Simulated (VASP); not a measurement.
# SnSe: the band gap up a ladder of functionals, part 3 of 7

Which functional reproduces the measured band gap of SnSe, and what does it cost? LASPH is on for some levels and off for others; the table marks which. The start is a cell from a database of measured crystal structures.

VASP 6.6.1, plane waves and PAW; the level of theory is named at each step.

Still holding for the runs below: Spin-orbit coupling is off here; with elements this heavy it splits and shifts levels by tenths of an eV or more.

So far, least gap on mesh and path (eV): step 2 (bands, level LDA, k 2×4×3) 0.478; step 3 (bands, level PBEsol, k 2×4×3) 0.487; step 4 (bands, level PBE, k 2×4×3) 0.548.

The database entry behind the starting cell differs from later determinations by our own check (a about 1 % short), so it need not match the best structure at ambient conditions.

### 5. Bands with r2SCAN, k 2×4×3

This step: r2SCAN; plane waves and PAW (Sn_d, Se) (VASP 6.6.1).

r2SCAN adds the kinetic-energy density, costs more than a GGA and is run with LASPH.

Input file INCAR:

```
SYSTEM = SnSe
PREC = Accurate
ENCUT = 400
EDIFF = 1E-06
NELM = 100
ISMEAR = 0
SIGMA = 0.02
LREAL = .FALSE.
ALGO = Normal
METAGGA = R2SCAN
LASPH = .TRUE.
NBANDS = 61
LORBIT = 11
LWAVE = .FALSE.
LCHARG = .FALSE.
KPAR = 2
NCORE = 4
```

Input file POSCAR:

```
SnSe
1.0
   11.3700000000      0.0000000000      0.0000000000
    0.0000000000      4.1860000000      0.0000000000
    0.0000000000      0.0000000000      4.4390000000
Sn Se
4 4
Direct
    0.1187000000      0.2500000000      0.0988000000
    0.3813000000      0.7500000000      0.5988000000
    0.6187000000      0.2500000000      0.4012000000
    0.8813000000      0.7500000000      0.9012000000
    0.8555000000      0.2500000000      0.4828000000
    0.6445000000      0.7500000000      0.9828000000
    0.3555000000      0.2500000000      0.0172000000
    0.1445000000      0.7500000000      0.5172000000
```

Input file KPOINTS:

```
Automatic mesh
0
Gamma
2 4 3
0 0 0
```

Input file KPOINTS_OPT:

```
Line mode
12
Line-mode
Reciprocal
  0.00000000   0.00000000   0.00000000 GAMMA
  0.00000000   0.50000000   0.00000000 X

  0.00000000   0.50000000   0.00000000 X
  0.00000000   0.50000000   0.50000000 S

  0.00000000   0.50000000   0.50000000 S
  0.00000000   0.00000000   0.50000000 Y

  0.00000000   0.00000000   0.50000000 Y
  0.00000000   0.00000000   0.00000000 GAMMA

  0.00000000   0.00000000   0.00000000 GAMMA
  0.50000000   0.00000000   0.00000000 Z

  0.50000000   0.00000000   0.00000000 Z
  0.50000000   0.50000000   0.00000000 U

  0.50000000   0.50000000   0.00000000 U
  0.50000000   0.50000000   0.50000000 R

  0.50000000   0.50000000   0.50000000 R
  0.50000000   0.00000000   0.50000000 T

  0.50000000   0.00000000   0.50000000 T
  0.50000000   0.00000000   0.00000000 Z

  0.00000000   0.00000000   0.50000000 Y
  0.50000000   0.00000000   0.50000000 T

  0.50000000   0.50000000   0.00000000 U
  0.00000000   0.50000000   0.00000000 X

  0.00000000   0.50000000   0.50000000 S
  0.50000000   0.50000000   0.50000000 R
```

The projector-augmented-wave data sets are Sn_d and Se (PBE family, release 64).

Command:

```console
$ mpirun -np 8 vasp_std
```

Numbers of over 12 decimals in the logs are rounded to 6 here.

The log of the run:

```text
[banner, memory and clock lines left out]
running    8 mpi-ranks, on    1 nodes
[...]
[... a notice as in an earlier step ...]

 LDA part: xc-table for (None), standard interpolation
 POSCAR, INCAR and KPOINTS ok, starting setup
[...]
entering main loop
       N       E                     dE             d eps       ncg     rms          rms(c)
DAV:   1     0.673539199451E+03    0.67354E+03   -0.31218E+04  1607   0.148E+03
DAV:   2    -0.271969451655E+02   -0.70074E+03   -0.66035E+03  1464   0.466E+02
DAV:   3    -0.164029870742E+03   -0.13683E+03   -0.13074E+03  1673   0.167E+02
DAV:   4    -0.172971359619E+03   -0.89415E+01   -0.88332E+01  1712   0.457E+01
[...]
DAV:  13    -0.159736536802E+03   -0.25969E-05   -0.66157E-06  1518   0.124E-02    0.349E-03
DAV:  14    -0.159736535670E+03    0.11316E-05   -0.90134E-07   882   0.696E-03    0.161E-03
DAV:  15    -0.159736535319E+03    0.35072E-06   -0.27016E-07   882   0.270E-03
   1 F= -.15973654E+03 E0= -.15973654E+03  d E =-.306476E-26
 Start KPOINTS_OPT (optional k-point list driver)
k-point batch [1-12\144]
       N       E                     dE             ncg
DAV:   1     0.225837135186E+04   -0.76723E+04     1628
DAV:   2    -0.622206370608E+04   -0.84804E+04     1464
DAV:   3    -0.785592530559E+04   -0.16339E+04     1631
DAV:   4    -0.796253904439E+04   -0.10661E+03     1752
DAV:   5    -0.796533329798E+04   -0.27943E+01     1744
DAV:   6    -0.796544477434E+04   -0.11148E+00     2068
DAV:   7    -0.796544628458E+04   -0.15102E-02     2040
DAV:   8    -0.796544631714E+04   -0.32555E-04     2124
DAV:   9    -0.796544631777E+04   -0.63191E-06     1144
[...]
k-point batch [133-144\144]
       N       E                     dE             ncg
DAV:   1     0.211192477854E+04   -0.25349E+05     1603
DAV:   2    -0.657670990212E+04   -0.86886E+04     1472
DAV:   3    -0.817811954363E+04   -0.16014E+04     1780
DAV:   4    -0.826986456325E+04   -0.91745E+02     1760
DAV:   5    -0.827221882680E+04   -0.23543E+01     1720
DAV:   6    -0.827231821888E+04   -0.99392E-01     2048
DAV:   7    -0.827231957404E+04   -0.13552E-02     2000
DAV:   8    -0.827231960696E+04   -0.32915E-04     2082
DAV:   9    -0.827231960754E+04   -0.58500E-06     1064
```

Elapsed: 2.3 min, on 8 MPI ranks of Intel Xeon 6975P-C (Granite Rapids), shared host; peak memory 1.6 GiB; 18 min of CPU time.

OUTCAR, selected parts (step 5):

```text
  Total        4.5935913      0.4881571      1.0289642      0.0000000      0.0000000      0.0000000
  in kB       34.8351833      3.7019060      7.8030790      0.0000000      0.0000000      0.0000000
  external PRESSURE =      15.4467228 kB  Pullay stress =       0.0000000 kB

 POSITION                                       TOTAL-FORCE (eV/Angst)
 -----------------------------------------------------------------------------------
      1.34962      1.04650      0.43857        -0.042269     -0.000000      0.133491
      4.33538      3.13950      2.65807         0.042269     -0.000000      0.133491
      7.03462      1.04650      1.78093        -0.042269      0.000000     -0.133491
     10.02038      3.13950      4.00043         0.042269      0.000000     -0.133491
      9.72703      1.04650      2.14315         0.146285     -0.000000      0.162904
      7.32797      3.13950      4.36265        -0.146285     -0.000000      0.162904
      4.04203      1.04650      0.07635         0.146285     -0.000000     -0.162904
      1.64297      3.13950      2.29585        -0.146285      0.000000     -0.162904
 -----------------------------------------------------------------------------------
    total drift:                                0.000000      0.000000     -0.000000

  FREE ENERGIE OF THE ION-ELECTRON SYSTEM (eV)
  ---------------------------------------------------
  free  energy   TOTEN  =      -159.7365353193 eV

  energy  without entropy=     -159.7365353193  energy(sigma->0) =     -159.73653532

[... 2 parts as in an earlier step ...]

[... 1 further part left out ...]
[key lines of the parts left out:]
E-fermi :   5.5619
```

Electronic bands along the path, in eV, zero at the valence-band top; v1 is the highest filled band, c1 the lowest empty one:

```
          point     v4     v3     v2     v1    c1    c2    c3    c4
              Γ  -1.73  -1.15  -0.77  -0.57  0.96  3.16  3.32  3.34
0.45 of the way  -1.62  -0.80  -0.78  -0.34  1.37  1.42  2.71  2.88
              X  -1.01  -1.01  -0.84  -0.84  1.27  1.27  1.75  1.75
0.55 of the way  -2.21  -2.21  -1.04  -1.04  1.76  1.76  3.37  3.37
              S  -2.41  -2.41  -1.54  -1.54  3.03  3.03  3.33  3.33
0.55 of the way  -1.40  -1.40  -0.86  -0.86  1.68  1.68  2.94  2.94
              Y  -0.79  -0.79  -0.23  -0.23  1.45  1.45  1.72  1.72
0.55 of the way  -1.27  -1.22  -0.60  -0.35  1.27  1.79  2.41  2.57
              Γ  -1.73  -1.15  -0.77  -0.57  0.96  3.16  3.32  3.34
0.55 of the way  -1.84  -1.82  -0.71  -0.58  1.88  2.96  3.08  3.46
              Z  -2.02  -2.02  -0.62  -0.62  2.88  2.88  3.04  3.04
0.55 of the way  -1.63  -1.63  -0.48  -0.48  1.66  1.66  2.56  2.56
              U  -1.05  -1.05  -1.05  -1.05  1.74  1.74  1.74  1.74
0.45 of the way  -1.51  -1.51  -1.51  -1.51  2.54  2.54  2.54  2.54
              R  -1.61  -1.61  -1.61  -1.61  2.82  2.82  2.82  2.82
0.45 of the way  -1.85  -1.85  -1.29  -1.29  2.68  2.68  3.51  3.51
              T  -0.57  -0.57  -0.22  -0.22  1.41  1.41  1.78  1.78
0.55 of the way  -1.31  -1.31  -0.70  -0.70  2.30  2.30  2.78  2.78
              Z  -2.02  -2.02  -0.62  -0.62  2.88  2.88  3.04  3.04
      jump to Y  -0.79  -0.79  -0.23  -0.23  1.45  1.45  1.72  1.72
0.55 of the way  -0.64  -0.64  -0.21  -0.21  1.38  1.38  1.76  1.76
              T  -0.57  -0.57  -0.22  -0.22  1.41  1.41  1.78  1.78
      jump to U  -1.05  -1.05  -1.05  -1.05  1.74  1.74  1.74  1.74
0.45 of the way  -1.10  -1.10  -0.93  -0.93  1.45  1.45  1.86  1.86
              X  -1.01  -1.01  -0.84  -0.84  1.27  1.27  1.75  1.75
      jump to S  -2.41  -2.41  -1.54  -1.54  3.03  3.03  3.33  3.33
```

Of the projections kept (Sn, Se), the largest for each band there; the rest of the weight can lie on other orbitals:

```
point       v4       v3       v2       v1       c1       c2       c3       c4
    Γ  Se 0.83  Se 0.54  Se 0.73  Se 0.69  Sn 0.86  Sn 0.71  Sn 0.63  Sn 0.60
    X  Sn 0.51  Sn 0.51  Sn 0.50  Sn 0.50  Sn 0.70  Sn 0.70  Sn 0.62  Sn 0.62
    S  Se 0.55  Se 0.55  Se 0.66  Se 0.66  Sn 0.64  Sn 0.64  Sn 0.50  Sn 0.50
    Y  Se 0.52  Se 0.52  Sn 0.55  Sn 0.55  Sn 0.73  Sn 0.73  Sn 0.83  Sn 0.83
    Γ  Se 0.83  Se 0.54  Se 0.73  Se 0.69  Sn 0.86  Sn 0.71  Sn 0.63  Sn 0.60
    Z  Se 0.81  Se 0.81  Se 0.73  Se 0.73  Sn 0.62  Sn 0.62  Sn 0.71  Sn 0.71
```

The gap is 0.84 eV, indirect. Against LDA that is +0.36 eV; this run took 2.9 times the core time.

### 6. Bands with TB-mBJ, k 2×4×3

This step: TB-mBJ; plane waves and PAW (Sn_d, Se) (VASP 6.6.1).

TB-mBJ is a local potential fitted to gaps: it costs far less than a hybrid but gives no energy.

Changes to INCAR since step 5:

```diff
@@ -4,3 +4,3 @@
 EDIFF = 1E-06
-NELM = 100
+NELM = 150
 ISMEAR = 0
@@ -9,3 +9,3 @@
 ALGO = Normal
-METAGGA = R2SCAN
+METAGGA = MBJ
 LASPH = .TRUE.
```

POSCAR is that of step 5.

KPOINTS is that of step 5.

KPOINTS_OPT is that of step 5.

Command:

```console
$ mpirun -np 8 vasp_std
```

The log of the run:

```text
[... set-up lines as in an earlier step ...]
 entering main loop
       N       E                     dE             d eps       ncg     rms          rms(c)
DAV:   1     0.246698653204E+04    0.24670E+04   -0.29963E+04  1586   0.142E+03
DAV:   2     0.180156203945E+04   -0.66542E+03   -0.62679E+03  1464   0.441E+02
DAV:   3     0.167543652948E+04   -0.12613E+03   -0.12031E+03  1676   0.159E+02
DAV:   4     0.166710828946E+04   -0.83282E+01   -0.82038E+01  1720   0.429E+01
[...]
DAV:  30     0.167331174472E+04   -0.30786E-05   -0.62496E-10   832   0.153E-04    0.793E-05
DAV:  31     0.167331172889E+04   -0.15837E-04   -0.42061E-10   832   0.121E-04    0.264E-05
DAV:  32     0.167331172837E+04   -0.51119E-06   -0.26201E-10   807   0.936E-05
   1 F= 0.16733117E+04 E0= 0.16733117E+04  d E =-.425528E-30
 Start KPOINTS_OPT (optional k-point list driver)
k-point batch [1-12\144]
       N       E                     dE             ncg
DAV:   1     0.218707500031E+04   -0.77436E+04     1636
DAV:   2    -0.602008000055E+04   -0.82072E+04     1472
DAV:   3    -0.759325842263E+04   -0.15732E+04     1628
DAV:   4    -0.769638669044E+04   -0.10313E+03     1736
[...]
DAV:   8    -0.770073411905E+04   -0.87398E-04     2128
DAV:   9    -0.770073412293E+04   -0.38793E-05     1520
DAV:  10    -0.770073412320E+04   -0.27559E-06      994
[...]
k-point batch [133-144\144]
       N       E                     dE             ncg
DAV:   1     0.205380149017E+04   -0.25408E+05     1648
DAV:   2    -0.636041480399E+04   -0.84142E+04     1480
DAV:   3    -0.789285444470E+04   -0.15324E+04     1810
DAV:   4    -0.798095965176E+04   -0.88105E+02     1752
[...]
DAV:   8    -0.798486348420E+04   -0.73273E-04     2103
DAV:   9    -0.798486348788E+04   -0.36737E-05     1616
DAV:  10    -0.798486348815E+04   -0.26993E-06      964
```

Wall time 67 s (8 MPI ranks); peak memory 1.6 GiB.

From OUTCAR (step 6):

```text
  Total     -316.6730777   -316.6504253   -316.4501209      0.0000000      0.0000000      0.0000000
  in kB    -2401.4684848  -2401.2967019  -2399.7777068      0.0000000      0.0000000      0.0000000
  external PRESSURE =   -2400.8476311 kB  Pullay stress =       0.0000000 kB

 POSITION                                       TOTAL-FORCE (eV/Angst)
 -----------------------------------------------------------------------------------
      1.34962      1.04650      0.43857        -2.273238      0.000000     -1.436525
      4.33538      3.13950      2.65807         2.273238      0.000000     -1.436525
      7.03462      1.04650      1.78093        -2.273238      0.000000      1.436525
     10.02038      3.13950      4.00043         2.273238      0.000000      1.436525
      9.72703      1.04650      2.14315         0.211700     -0.000000      0.043907
      7.32797      3.13950      4.36265        -0.211700      0.000000      0.043907
      4.04203      1.04650      0.07635         0.211700     -0.000000     -0.043907
      1.64297      3.13950      2.29585        -0.211700      0.000000     -0.043907
 -----------------------------------------------------------------------------------
    total drift:                                0.000000      0.000000     -0.000000

  FREE ENERGIE OF THE ION-ELECTRON SYSTEM (eV)
  ---------------------------------------------------
  free  energy   TOTEN  =      1673.3117283747 eV

  energy  without entropy=     1673.3117283747  energy(sigma->0) =     1673.31172837

[... 2 parts as in an earlier step ...]

[... 1 further part left out ...]
[key lines of the parts left out:]
E-fermi :   5.7139
```

This functional is a potential without an energy, so its energies, forces and stress mean nothing and are not read.

The electronic bands at the labelled points (eV, zero at the valence-band top; v1 is the highest filled band, c1 the lowest empty one):

```
          point     v4     v3     v2     v1    c1    c2    c3    c4
              Γ  -1.73  -1.09  -0.74  -0.55  1.08  3.19  3.37  3.38
0.45 of the way  -1.56  -0.75  -0.74  -0.30  1.47  1.50  2.73  2.89
              X  -0.90  -0.90  -0.77  -0.77  1.37  1.37  1.78  1.78
0.55 of the way  -2.14  -2.14  -0.98  -0.98  1.80  1.80  3.33  3.33
              S  -2.28  -2.28  -1.47  -1.47  3.03  3.03  3.27  3.27
0.55 of the way  -1.33  -1.33  -0.81  -0.81  1.73  1.73  2.95  2.95
              Y  -0.70  -0.70  -0.17  -0.17  1.55  1.55  1.79  1.79
0.55 of the way  -1.24  -1.14  -0.57  -0.33  1.37  1.87  2.45  2.65
              Γ  -1.73  -1.09  -0.74  -0.55  1.08  3.19  3.37  3.38
0.55 of the way  -1.81  -1.74  -0.68  -0.56  1.93  3.01  3.13  3.47
              Z  -2.00  -2.00  -0.61  -0.61  2.88  2.88  3.09  3.09
0.55 of the way  -1.53  -1.53  -0.45  -0.45  1.73  1.73  2.58  2.58
              U  -0.95  -0.95  -0.95  -0.95  1.78  1.78  1.78  1.78
0.45 of the way  -1.42  -1.42  -1.42  -1.42  2.53  2.53  2.53  2.53
              R  -1.55  -1.55  -1.55  -1.55  2.82  2.82  2.82  2.82
0.45 of the way  -1.77  -1.77  -1.21  -1.21  2.65  2.65  3.48  3.48
              T  -0.53  -0.53  -0.17  -0.17  1.52  1.52  1.85  1.85
0.55 of the way  -1.22  -1.22  -0.68  -0.68  2.33  2.33  2.80  2.80
              Z  -2.00  -2.00  -0.61  -0.61  2.88  2.88  3.09  3.09
      jump to Y  -0.70  -0.70  -0.17  -0.17  1.55  1.55  1.79  1.79
0.55 of the way  -0.59  -0.59  -0.16  -0.16  1.49  1.49  1.82  1.82
              T  -0.53  -0.53  -0.17  -0.17  1.52  1.52  1.85  1.85
      jump to U  -0.95  -0.95  -0.95  -0.95  1.78  1.78  1.78  1.78
0.45 of the way  -0.98  -0.98  -0.84  -0.84  1.53  1.53  1.87  1.87
              X  -0.90  -0.90  -0.77  -0.77  1.37  1.37  1.78  1.78
      jump to S  -2.28  -2.28  -1.47  -1.47  3.03  3.03  3.27  3.27
```

Of the projections kept (Sn, Se), the largest for each band there; the rest of the weight can lie on other orbitals:

```
point       v4       v3       v2       v1       c1       c2       c3       c4
    Γ  Se 0.85  Se 0.56  Se 0.74  Se 0.70  Sn 0.85  Sn 0.71  Sn 0.62  Sn 0.60
    X  Sn 0.52  Sn 0.52  Se 0.52  Se 0.52  Sn 0.70  Sn 0.70  Sn 0.59  Sn 0.59
    S  Se 0.56  Se 0.56  Se 0.67  Se 0.67  Sn 0.63  Sn 0.63  Sn 0.50  Sn 0.50
    Y  Se 0.56  Se 0.56  Sn 0.53  Sn 0.53  Sn 0.72  Sn 0.72  Sn 0.83  Sn 0.83
    Γ  Se 0.85  Se 0.56  Se 0.74  Se 0.70  Sn 0.85  Sn 0.71  Sn 0.62  Sn 0.60
    Z  Se 0.83  Se 0.83  Se 0.73  Se 0.73  Sn 0.62  Sn 0.62  Sn 0.71  Sn 0.71
```

The gap is 0.94 eV, indirect. Against LDA that is +0.46 eV; this run took 1.4 times the core time.

[end of part 3 of 7]

[Lines on the potential files, build, host, timing and source positions are cut from VASP's logs without a mark.]

[Logs are printed without paths, hosts, clocks, repeated set-up lines and the standing remarks that a program may print on its own settings, such as how far it seeks lower states.]

[Hosts, paths, dates, database ids (printed as entryN), source tags and the programs' standing remarks are cut or masked in the printed files.]

[A measured line is paired with the nearest computed mode of its activity, which favours agreement.]

[In band tables of VASP the shares of atoms and orbitals are scaled to a sum of 1 inside the atoms' spheres.]
